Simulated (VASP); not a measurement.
# CaZn (R-3m) in VASP: single point with PBEsol

Aim: the single point of CaZn with PBEsol.

Program: VASP 6.6.1. These are calculated values, not measurements. Logs are shortened: lines on timing, memory, paths and dates and some standing lists are left out, and cuts for length are marked.

### Step 1. The cell of the first run

The structure is trigonal, space group R-3m (No. 166). Conventional cell: a = 4.900 Å, b = 4.900 Å, c = 7.984 Å, α = 90.00°, β = 90.00°, γ = 120.00°. Ca (site symmetry -3m) has 8 Zn at 3.13 to 3.99 Å and 6 Ca at 3.88 Å within 4.1 Å. Within 4.1 Å of Zn (site symmetry -3m) lie 8 Ca at 3.13 to 3.99 Å and 6 Zn at 3.88 Å.

### Step 2. Single point, PBEsol

Input file INCAR:

```
ALGO = Fast
EDIFF = 1E-6
ENCUT = 520
GGA = PS
ISIF = 2
ISMEAR = 0
LASPH = T
LCHARG = T
LELF = T
LREAL = F
LVHAR = T
LWAVE = F
NBANDS = 18
NELM = 100
PREC = Accurate
SIGMA = 0.15
```

Input file KPOINTS:

```
k-points
0
Gamma
  15 15 15
```

Input file POSCAR:

```
CaZn
1.0
    2.4499820911      1.4144978198      2.6613746621
   -2.4499820911      1.4144978198      2.6613746621
    0.0000000000     -2.8289956396      2.6613746621
Ca Zn
1 1
Direct
    0.0000000000      0.0000000000      0.0000000000
    0.5000000000      0.5000000000      0.5000000000
```

Potentials or basis: VASP PAW PBE potentials, release 64 (Ca_sv, Zn).

Started as:

```
$ cat potpaw_PBE.64/Ca_sv/POTCAR potpaw_PBE.64/Zn/POTCAR > POTCAR
$ mpirun -np 1 vasp_std > vasp.out
```

OUTCAR:

```text
EDIFF = 1E-6
   ENCUT = 520
   GGA = PS
   ISIF = 2
   ISMEAR = 0
   LASPH = T
   LREAL = F
   NELM = 100
   PREC = Accurate

 ion  position               nearest neighbor table
   1  0.000  0.000  0.000-
   2  0.500  0.500  0.500-

  LATTYP: Found a trigonal (rhomboedric) cell.
 ALAT       =     3.8840869482
 COS(alpha) =     0.2042476525

  Lattice vectors:

 A1 = (   2.4499820911,   1.4144978198,   2.6613746621)
 A2 = (  -2.4499820911,   1.4144978198,   2.6613746621)
 A3 = (   0.0000000000,  -2.8289956396,   2.6613746621)

Analysis of symmetry for initial positions (statically):
=====================================================================
 Subroutine PRICEL returns:
 Original cell was already a primitive cell.

 Routine SETGRP: Setting up the symmetry group for a
 trigonal (rhombohedral) supercell.

 Subroutine GETGRP returns: Found 12 space group operations
 (whereof 12 operations were pure point group operations)
 out of a pool of 12 trial point group operations.

The static configuration has the point symmetry D_3d.

Analysis of symmetry for dynamics (positions and initial velocities):
=====================================================================
 Subroutine PRICEL returns:
 Original cell was already a primitive cell.

 Routine SETGRP: Setting up the symmetry group for a
 trigonal (rhombohedral) supercell.

 Subroutine GETGRP returns: Found 12 space group operations
 (whereof 12 operations were pure point group operations)
 out of a pool of 12 trial point group operations.

The dynamic configuration has the point symmetry D_3d.

 Subroutine INISYM returns: Found 12 space group operations
 (whereof 12 operations are pure point group operations),
 and found     1 'primitive' translations

----------------------------------------------------------------------------------------

                                     Primitive cell

  volume of cell :      55.3379

  direct lattice vectors                    reciprocal lattice vectors
     2.449982091  1.414497820  2.661374662     0.204083124  0.117827447  0.125248556
    -2.449982091  1.414497820  2.661374662    -0.204083124  0.117827447  0.125248556
     0.000000000 -2.828995640  2.661374662     0.000000000 -0.235654894  0.125248556

  length of vectors
     3.884086948  3.884086948  3.884086948     0.266871560  0.266871560  0.266871560

  position of ions in fractional coordinates (direct lattice)
     0.000000000  0.000000000  0.000000000
     0.500000000  0.500000000  0.500000000

  ion indices of the primitive-cell ions
   primitive index   ion index
                 1           1
                 2           2

----------------------------------------------------------------------------------------

 KPOINTS: k-points

Automatic generation of k-mesh.
 Grid dimensions read from file:
 generate k-points for:   15   15   15

 Generating k-lattice:

  Cartesian coordinates                     Fractional coordinates (reciprocal lattice)
     0.013605542  0.007855163  0.008349904     0.066666667 -0.000000000 -0.000000000
    -0.013605542  0.007855163  0.008349904    -0.000000000  0.066666667 -0.000000000
     0.000000000 -0.015710326  0.008349904    -0.000000000 -0.000000000  0.066666667

  Length of vectors
     0.017791437  0.017791437  0.017791437

  Shift w.r.t. Gamma in fractional coordinates (k-lattice)
     0.000000000  0.000000000  0.000000000

 Subroutine IBZKPT returns following result:
 ===========================================

 Found    344 irreducible k-points:

 Following reciprocal coordinates:
            Coordinates               Weight
  0.000000  0.000000  0.000000      1.000000
  0.066667 -0.000000  0.000000      6.000000
  0.133333  0.000000  0.000000      6.000000
  0.200000 -0.000000 -0.000000      6.000000
  0.266667  0.000000  0.000000      6.000000
  0.333333  0.000000 -0.000000      6.000000
[... 16 lines left out ...]
  0.133333  0.133333  0.000000      6.000000
  0.200000  0.133333 -0.000000     12.000000
 [... further k-points ...]
   k-points           NKPTS =    344   k-points in BZ     NKDIM =    344   number of bands    NBANDS=     18
   number of dos      NEDOS =    301   number of ions     NIONS =      2
   total plane-waves  NPLWV =  27000
   dimension x,y,z NGX =    30 NGY =   30 NGZ =   30
   dimension x,y,z NGXF=    60 NGYF=   60 NGZF=   60
   ions per type =               1   1
   NGX,Y,Z   is equivalent  to a cutoff of  12.84, 12.84, 12.84 a.u.
   NGXF,Y,Z  is equivalent  to a cutoff of  25.68, 25.68, 25.68 a.u.
 SYSTEM =  unknown system
   PREC   = accura    normal or accurate (medium, high low for compatibility)
   ISTART =      0    job   : 0-new  1-cont  2-samecut
   ICHARG =      2    charge: 1-file 2-atom 10-const
   ISPIN  =      1    spin polarized calculation?
   LNONCOLLINEAR =      F non collinear calculations
   LSORBIT =      F    spin-orbit coupling
   LASPH  =      T    aspherical Exc in radial PAW
   ENCUT  =  520.0 eV  38.22 Ry    6.18 a.u.   7.22  7.22  7.22*2*pi/ulx,y,z
   NELM   =    100;   NELMIN=  2; NELMDL= -5     # of ELM steps
   EDIFF  = 0.1E-05   stopping-criterion for ELM
   LREAL  =      F    real-space projection
   EDIFFG = 0.1E-04   stopping-criterion for IOM
   NSW    =      0    number of steps for IOM
   IBRION =     -1    ionic relax: 0-MD 1-quasi-New 2-CG
   NFREE  =      0    steps in history (QN), initial steepest desc. (CG)
   ISIF   =      2    stress and relaxation
   ISYM   =      2    0-nonsym 1-usesym 2-fastsym
   POTIM  = 0.5000    time-step for ionic-motion
   TEBEG  =    0.0;   TEEND  =   0.0 temperature during run
   PSTRESS=    0.0 pullay stress
   NELECT =      22.0000    total number of electrons
   NUPDOWN=      -1.0000    fix difference up-down
   EMIN   =  10.00;   EMAX   =-10.00  energy-range for DOS
   EFERMI =   0.00;   METHOD = LEGACY
   ISMEAR =     0;   SIGMA  =   0.15  broadening in eV -4-tet -1-fermi 0-gaus
   EFERMI_NEDOS =   21; number of points for ismear=-14 and -15
   IALGO  =     68    algorithm
   IMIX   =      4    mixing-type and parameters
     AMIX     =   0.40;   BMIX     =  1.00
     AMIX_MAG =   1.60;   BMIX_MAG =  1.00
  volume/ion in A,a.u.               =      27.67       186.72
  Fermi-wavevector in a.u.,A,eV,Ry     =   1.203765  2.274785 19.715512  1.449049
  Thomas-Fermi vector in A             =   2.339509
   LORBIT       =      0    0 simple, 1 ext, 2 COOP (PROOUT), +10 PAW based schemes
   GGA     = PS    functional components
   LHFCALC =     F    Hartree Fock is set to
   AEXX    =    0.0000 exact exchange contribution
   IVDW    =     0    specifies the selected vdW correction
   LEPSILON=     F    determine dielectric tensor
   LRPA    =     F    only Hartree local field effects (RPA)
 non-spin polarized calculation
 RMM-DIIS sequential band-by-band and
 Gauss-broadening in eV      SIGMA  =   0.15
  energy-cutoff  :      520.00
  volume of cell :       55.34
 maximum number of plane-waves:      1509
 NGX is ok and might be reduce to    30
   NGX = 15   NGY = 15   NGZ = 15

 number of electron      22.0000017 magnetization

 Free energy of the ion-electron system (eV)
  ---------------------------------------------------
  ext. energy  EPLUGINS =         0.00000000
  ---------------------------------------------------
  free energy    TOTEN  =        -3.81890882 eV

  energy without entropy =       -3.80055948  energy(sigma->0) =       -3.80973415

 E-fermi :   1.9837     XC(G=0):  -9.0708

 val. band max:        1.9795339200   @ k =  -0.2667   0.4000   0.1333
 cond. band min:       1.9955222527   @ k =   0.2667   0.1333  -0.0000
 fundamental gap:      0.0159883327
 Fermi energy:         1.9836730654

 k-point     1 :       0.0000    0.0000    0.0000
  band No.  band energies     occupation
      1     -39.3023      2.00000
      2     -20.3534      2.00000
      3     -20.3534      2.00000
      4     -20.3507      2.00000
      5      -5.1449      2.00000
      6      -5.1449      2.00000
[... 10 lines left out ...]
     17       5.8684      0.00000
     18       6.7734      0.00000

 k-point     2 :       0.0667   -0.0000    0.0000
  band No.  band energies     occupation
      1     -39.3021      2.00000
      2     -20.3568      2.00000
      3     -20.3532      2.00000
      4     -20.3513      2.00000
      5      -5.1436      2.00000
      6      -5.1421      2.00000
[... 10 lines left out ...]
     17       6.3730      0.00000
     18       6.9639      0.00000

 k-point     3 :       0.1333    0.0000    0.0000
  band No.  band energies     occupation
      1     -39.3013      2.00000
      2     -20.3681      2.00000
      3     -20.3525      2.00000
      4     -20.3511      2.00000
      5      -5.1400      2.00000
      6      -5.1349      2.00000
[... 10 lines left out ...]
     17       6.9833      0.00000
     18       7.3515      0.00000

 k-point     4 :       0.2000   -0.0000   -0.0000
  band No.  band energies     occupation
      1     -39.3003      2.00000
      2     -20.3851      2.00000
      3     -20.3514      2.00000
      4     -20.3505      2.00000
      5      -5.1348      2.00000
      6      -5.1263      2.00000
[... 375 lines left out ...]
      4     -20.3519      2.00000
      5      -5.1404      2.00000
      6      -5.1404      2.00000
[... 10 lines left out ...]
     17       6.2541      0.00000
     18       7.2260      0.00000

 k-point    23 :       0.1333    0.1333    0.0000
  band No.  band energies     occupation
      1     -39.3005      2.00000
      2     -20.3686      2.00000
      3     -20.3634      2.00000
      4     -20.3511      2.00000
      5      -5.1384      2.00000
      6      -5.1268      2.00000
[... 10 lines left out ...]
     17       6.8558      0.00000
     18       7.3164      0.00000

 k-point    24 :       0.2000    0.1333   -0.0000
  band No.  band energies     occupation
      1     -39.2995      2.00000
      2     -20.3832      2.00000
      3     -20.3636      2.00000
      4     -20.3503      2.00000
      5      -5.1354      2.00000
      6      -5.1208      2.00000
[... 10 lines left out ...]
     17       7.2079      0.00000
     18       7.5134      0.00000

 [... further k-points ...]

------------------------ aborting loop because EDIFF is reached ----------------------------------------

  FORCE on cell =-STRESS in cart. coord.  units (eV):
  Direction    XX          YY          ZZ          XY          YZ          ZX
  --------------------------------------------------------------------------------------
  -------------------------------------------------------------------------------------
  Total       -0.2695425     -0.2695425     -1.6045867      0.0000000      0.0000000     -0.0000000
  in kB       -7.8039667     -7.8039667    -46.4570167      0.0000000      0.0000000     -0.0000000
  external PRESSURE =     -20.6883167 kB  Pullay stress =       0.0000000 kB

 VOLUME and BASIS-vectors are now :
 -----------------------------------------------------------------------------
  energy-cutoff  :      520.00
  volume of cell :       55.34
      direct lattice vectors                 reciprocal lattice vectors
     2.449982091  1.414497820  2.661374662     0.204083124  0.117827447  0.125248556
    -2.449982091  1.414497820  2.661374662    -0.204083124  0.117827447  0.125248556
     0.000000000 -2.828995640  2.661374662     0.000000000 -0.235654894  0.125248556

 POSITION                                       TOTAL-FORCE (eV/Angst)
 -----------------------------------------------------------------------------------
      0.00000      0.00000      0.00000        -0.000000      0.000000      0.000000
      0.00000      0.00000      3.99206         0.000000      0.000000     -0.000000
 -----------------------------------------------------------------------------------
    total drift:                               -0.000000      0.000000      0.000000

  FREE ENERGIE OF THE ION-ELECTRON SYSTEM (eV)
  ---------------------------------------------------
  free  energy   TOTEN  =        -3.8189088231 eV

  energy  without entropy=       -3.8005594830  energy(sigma->0) =       -3.80973415
```

Run time: 8 min. Hardware: 1 thread of Intel Xeon 8259CL, shared host; peak memory 0.46 GiB.

Results:

- Free energy: -3.8189 eV
- Pressure: -2.1 GPa
- Band gap on the k mesh: zero (bands 11 and 12 overlap by 2.23 eV)

Levels at points of the mesh, in eV from the Fermi level:
```tsv
k point	band 9	band 10	band 11	band 12	band 13	band 14
(0.00, 0.00, 0.00)	-6.98	-6.20	1.59	1.59	3.73	3.77
```

Caveat: the PAW data sets were made with another functional, which shifts forces and pressure a little.
